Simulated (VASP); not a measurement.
# ReOs (P-6m2) in VASP: a series of runs, part 2 of 2

VASP 6.6.1. The steps go on from the part before.

## 3. Single point, PBEsol, collinear spin

File INCAR:

```
PREC = Accurate
ENCUT = 520
EDIFF = 1E-6
ISMEAR = -1
SIGMA = 0.05
LREAL = F
LASPH = T
NELM = 150
ALGO = Normal
ISIF = 2
LWAVE = F
LCHARG = F
ISPIN = 2
MAGMOM = 0.05 0.05
LORBIT = 11
NUPDOWN = 0.1
LMAXMIX = 4
GGA = PS
NBANDS = 18
```

File KPOINTS:

```
regular mesh
0
Gamma
  14 14 8
```

File POSCAR:

```
ReOs
1.0
    2.7573303527      0.0000000000      0.0000000000
   -1.3786651764      2.3879181321      0.0000000000
    0.0000000000      0.0000000000      4.3824281800
Re Os
1 1
Direct
    0.6666666667      0.3333333333      0.5000000000
    0.0000000000      0.0000000000      0.0000000000
```

Potentials or basis: VASP PAW PBE potentials, release 64 (Re, Os).

Started as:

```console
$ cat potpaw_PBE.64/Re/POTCAR potpaw_PBE.64/Os/POTCAR > POTCAR
$ mpirun -np 1 vasp_std > vasp.out
```

OUTCAR:

```text
PREC = Accurate
   ENCUT = 520
   EDIFF = 1E-6
   ISMEAR = -1
   LREAL = F
   LASPH = T
   NELM = 150
   ISIF = 2
   ISPIN = 2
   LORBIT = 11
   NUPDOWN = 0.1
   GGA = PS

 ion  position               nearest neighbor table
   1  0.667  0.333  0.500-   2 2.71   2 2.71   2 2.71   2 2.71   2 2.71   2 2.71
   2  0.000  0.000  0.000-   1 2.71   1 2.71   1 2.71   1 2.71   1 2.71   1 2.71

  LATTYP: Found a hexagonal cell.
 ALAT       =     2.7573303527
 C/A-ratio  =     1.5893736402

  Lattice vectors:

 A1 = (   2.7573303527,   0.0000000000,   0.0000000000)
 A2 = (  -1.3786651764,   2.3879181321,   0.0000000000)
 A3 = (   0.0000000000,   0.0000000000,   4.3824281800)

Analysis of symmetry for initial positions (statically):
=====================================================================
 Subroutine PRICEL returns:
 Original cell was already a primitive cell.

 Routine SETGRP: Setting up the symmetry group for a
 hexagonal supercell.

 Subroutine GETGRP returns: Found 12 space group operations
 (whereof 12 operations were pure point group operations)
 out of a pool of 24 trial point group operations.

The static configuration has the point symmetry D_3h.

Analysis of symmetry for dynamics (positions and initial velocities):
=====================================================================
 Subroutine PRICEL returns:
 Original cell was already a primitive cell.

 Routine SETGRP: Setting up the symmetry group for a
 hexagonal supercell.

 Subroutine GETGRP returns: Found 12 space group operations
 (whereof 12 operations were pure point group operations)
 out of a pool of 24 trial point group operations.

The dynamic configuration has the point symmetry D_3h.

Analysis of structural, dynamic, and magnetic symmetry:
=====================================================================
 Subroutine PRICEL returns:
 Original cell was already a primitive cell.

 Routine SETGRP: Setting up the symmetry group for a
 hexagonal supercell.

 Subroutine GETGRP returns: Found 12 space group operations
 (whereof 12 operations were pure point group operations)
 out of a pool of 24 trial point group operations.

The overall configuration has the point symmetry D_3h.

 Subroutine INISYM returns: Found 12 space group operations
 (whereof 12 operations are pure point group operations),
 and found     1 'primitive' translations

----------------------------------------------------------------------------------------

                                     Primitive cell

  volume of cell :      28.8551

  direct lattice vectors                    reciprocal lattice vectors
     2.757330353  0.000000000  0.000000000     0.362669638  0.209387413  0.000000000
    -1.378665176  2.387918132  0.000000000     0.000000000  0.418774826  0.000000000
     0.000000000  0.000000000  4.382428180     0.000000000  0.000000000  0.228184002

  length of vectors
     2.757330353  2.757330353  4.382428180     0.418774826  0.418774826  0.228184002

  position of ions in fractional coordinates (direct lattice)
     0.666666667  0.333333333  0.500000000
     0.000000000  0.000000000  0.000000000

  ion indices of the primitive-cell ions
   primitive index   ion index
[... 58 lines left out ...]
   total plane-waves  NPLWV =  20736
   dimension x,y,z NGX =    24 NGY =   24 NGZ =   36
   dimension x,y,z NGXF=    48 NGYF=   48 NGZF=   72
   ions per type =               1   1
   NGX,Y,Z   is equivalent  to a cutoff of  14.47, 14.47, 13.66 a.u.
   NGXF,Y,Z  is equivalent  to a cutoff of  28.94, 28.94, 27.31 a.u.
 SYSTEM =  unknown system
   PREC   = accura    normal or accurate (medium, high low for compatibility)
   ISTART =      0    job   : 0-new  1-cont  2-samecut
   ICHARG =      2    charge: 1-file 2-atom 10-const
   ISPIN  =      2    spin polarized calculation?
   LNONCOLLINEAR =      F non collinear calculations
   LSORBIT =      F    spin-orbit coupling
   LASPH  =      T    aspherical Exc in radial PAW
   ENCUT  =  520.0 eV  38.22 Ry    6.18 a.u.   5.13  5.13  8.15*2*pi/ulx,y,z
   NELM   =    150;   NELMIN=  2; NELMDL= -5     # of ELM steps
   EDIFF  = 0.1E-05   stopping-criterion for ELM
   LREAL  =      F    real-space projection
   EDIFFG = 0.1E-04   stopping-criterion for IOM
   NSW    =      0    number of steps for IOM
   IBRION =     -1    ionic relax: 0-MD 1-quasi-New 2-CG
   NFREE  =      0    steps in history (QN), initial steepest desc. (CG)
   ISIF   =      2    stress and relaxation
   ISYM   =      2    0-nonsym 1-usesym 2-fastsym
   POTIM  = 0.5000    time-step for ionic-motion
   TEBEG  =    0.0;   TEEND  =   0.0 temperature during run
   PSTRESS=    0.0 pullay stress
   NELECT =      15.0000    total number of electrons
   NUPDOWN=       0.1000    fix difference up-down
   EMIN   =  10.00;   EMAX   =-10.00  energy-range for DOS
   EFERMI =   0.00;   METHOD = LEGACY
   ISMEAR =    -1;   SIGMA  =   0.05  broadening in eV -4-tet -1-fermi 0-gaus
   EFERMI_NEDOS =   21; number of points for ismear=-14 and -15
   IALGO  =     38    algorithm
   IMIX   =      4    mixing-type and parameters
     AMIX     =   0.40;   BMIX     =  1.00
     AMIX_MAG =   1.60;   BMIX_MAG =  1.00
  volume/ion in A,a.u.               =      14.43        97.36
  Fermi-wavevector in a.u.,A,eV,Ry     =   1.316328  2.487500 23.575091  1.732720
  Thomas-Fermi vector in A             =   2.446448
   LORBIT       =     11    0 simple, 1 ext, 2 COOP (PROOUT), +10 PAW based schemes
   GGA     = PS    functional components
   LHFCALC =     F    Hartree Fock is set to
   AEXX    =    0.0000 exact exchange contribution
   IVDW    =     0    specifies the selected vdW correction
   LEPSILON=     F    determine dielectric tensor
   LRPA    =     F    only Hartree local field effects (RPA)
 spin polarized calculation
  energy-cutoff  :      520.00
  volume of cell :       28.86
 maximum number of plane-waves:       808
 NGX is ok and might be reduce to    24
   NGX = 11   NGY = 11   NGZ = 17

 number of electron      15.0000000 magnetization       0.1000000

 Free energy of the ion-electron system (eV)
  ---------------------------------------------------
  ext. energy  EPLUGINS =         0.00000000
  ---------------------------------------------------
  free energy    TOTEN  =       -25.77020386 eV

  energy without entropy =      -25.75650258  energy(sigma->0) =      -25.76335322

 E-fermi :   8.3838     XC(G=0): -13.9547

 val. band max:        8.4631967736   @ k =   0.1429   0.1429   0.1250
 cond. band min:       8.3881337725   @ k =   0.2143   0.2143   0.3750
 fundamental gap:     -0.0750630011
 Fermi energy:         8.4649659131

 spin component 1

 k-point     1 :       0.0000    0.0000    0.0000
  band No.  band energies     occupation
      1      -1.9858      1.00000
      2       1.2267      1.00000
      3       5.9061      1.00000
      4       5.9061      1.00000
      5       6.2796      1.00000
      6       7.1146      1.00000
[... 493 lines left out ...]
     17      24.8074      0.00000
     18      24.8221      0.00000

 [... further k-points ...]

 spin component 2

 k-point     1 :       0.0000    0.0000    0.0000
  band No.  band energies     occupation
      1      -1.9637      1.00000
      2       1.2524      1.00000
      3       5.9384      1.00000
      4       5.9384      1.00000
      5       6.3083      1.00000
      6       7.1474      1.00000
[... 493 lines left out ...]
     17      24.8264      0.00000
     18      24.9553      0.00000

 [... further k-points ...]
[... 5 lines left out ...]
  --------------------------------------------------------------------------------------
  -------------------------------------------------------------------------------------
  Total       -1.0860201     -1.0860201     -1.3194425      0.0000000      0.0000000      0.0000000
  in kB      -60.3011232    -60.3011232    -73.2618741      0.0000000      0.0000000      0.0000000
  external PRESSURE =     -64.6213735 kB  Pullay stress =       0.0000000 kB

 VOLUME and BASIS-vectors are now :
 -----------------------------------------------------------------------------
  energy-cutoff  :      520.00
  volume of cell :       28.86
      direct lattice vectors                 reciprocal lattice vectors
     2.757330353  0.000000000  0.000000000     0.362669638  0.209387413  0.000000000
    -1.378665176  2.387918132  0.000000000     0.000000000  0.418774826  0.000000000
     0.000000000  0.000000000  4.382428180     0.000000000  0.000000000  0.228184002

 POSITION                                       TOTAL-FORCE (eV/Angst)
 -----------------------------------------------------------------------------------
      1.37867      0.79597      2.19121         0.000000     -0.000000      0.000000
      0.00000      0.00000      0.00000        -0.000000      0.000000      0.000000
 -----------------------------------------------------------------------------------
    total drift:                               -0.000000      0.000000      0.000000

  FREE ENERGIE OF THE ION-ELECTRON SYSTEM (eV)
  ---------------------------------------------------
  free  energy   TOTEN  =       -25.7702038608 eV

  energy  without entropy=      -25.7565025752  energy(sigma->0) =      -25.76335322

 total charge

# of ion       s       p       d       tot
------------------------------------------
    1        0.619   0.693   4.835   6.148
    2        0.662   0.769   6.021   7.452
--------------------------------------------------
tot          1.281   1.462  10.857  13.600

 magnetization (x)

# of ion       s       p       d       tot
------------------------------------------
    1        0.000   0.003   0.047   0.050
    2        0.000   0.004   0.042   0.046
--------------------------------------------------
tot          0.001   0.007   0.088   0.096
```

OSZICAR:

```text
N       E                     dE             d eps       ncg     rms          rms(c)
DAV:   1     0.551961474825E+02    0.55196E+02   -0.66931E+03 13556   0.910E+02
DAV:   2    -0.252890528217E+02   -0.80485E+02   -0.68130E+02 13316   0.281E+02
DAV:   3    -0.273691116700E+02   -0.20801E+01   -0.20403E+01 14292   0.502E+01
DAV:   4    -0.273773585375E+02   -0.82469E-02   -0.82362E-02 14074   0.230E+00
DAV:   5    -0.273774268743E+02   -0.68337E-04   -0.68325E-04 13020   0.171E-01    0.356E+01
DAV:   6    -0.261912889017E+02    0.11861E+01   -0.95937E-01 15122   0.104E+01    0.154E+01
DAV:   7    -0.262271464509E+02   -0.35858E-01   -0.16876E+00 16568   0.343E+01    0.594E+00
DAV:   8    -0.257763359294E+02    0.45081E+00   -0.91172E-01 16288   0.193E+01    0.709E-01
DAV:   9    -0.257707601303E+02    0.55758E-02   -0.37233E-02 13304   0.151E+00    0.414E-01
DAV:  10    -0.257702579028E+02    0.50223E-03   -0.71850E-04 14176   0.510E-01    0.171E-01
DAV:  11    -0.257701992371E+02    0.58666E-04   -0.17921E-04 14692   0.289E-01    0.101E-01
DAV:  12    -0.257702047023E+02   -0.54652E-05   -0.21817E-05 13694   0.483E-02    0.278E-02
DAV:  13    -0.257702038608E+02    0.84159E-06   -0.40813E-07  6238   0.122E-02
   1 F= -.25770204E+02 E0= -.25763353E+02  d E =-.137013E-01  mag=     0.1000
```

stdout:

```text
POSCAR found type information on POSCAR ReOs
 POSCAR found :  2 types and       2 ions
 scaLAPACK will be used
 -----------------------------------------------------------------------------
|                                                                             |
|                                                                             |
|     You enforced a specific xc type in the INCAR file but a different       |
|     I HOPE YOU KNOW WHAT YOU ARE DOING!                                     |
|                                                                             |
 -----------------------------------------------------------------------------

 LDA part: xc-table for (Slater+PW92), standard interpolation
 POSCAR, INCAR and KPOINTS ok, starting setup
 FFT: planning ... GRIDC
 FFT: planning ... GRID_SOFT
 FFT: planning ... GRID
 WAVECAR not read
 entering main loop
```

Wall time 3.3 min (1 thread of Oxide Virtual Turin-like, shared host); peak memory 0.21 GiB.

What came out:

```yaml
Free_energy: -25.7702 eV
Pressure: -6.5 GPa
Net_moment: 0.10 μB per cell
Site_moments: Re +0.05; Os +0.05 μB
Valence_electrons_inside_the_program's_atomic_spheres: Re 6.15; Os 7.45
```

Caveat: the cell stands under tension; the PAW data sets were made with another functional, which shifts forces and pressure a little; spin-orbit coupling is left out, which moves the levels of the heavy elements; the total moment is fixed, so each spin has its own Fermi level and the state may be an excited one.
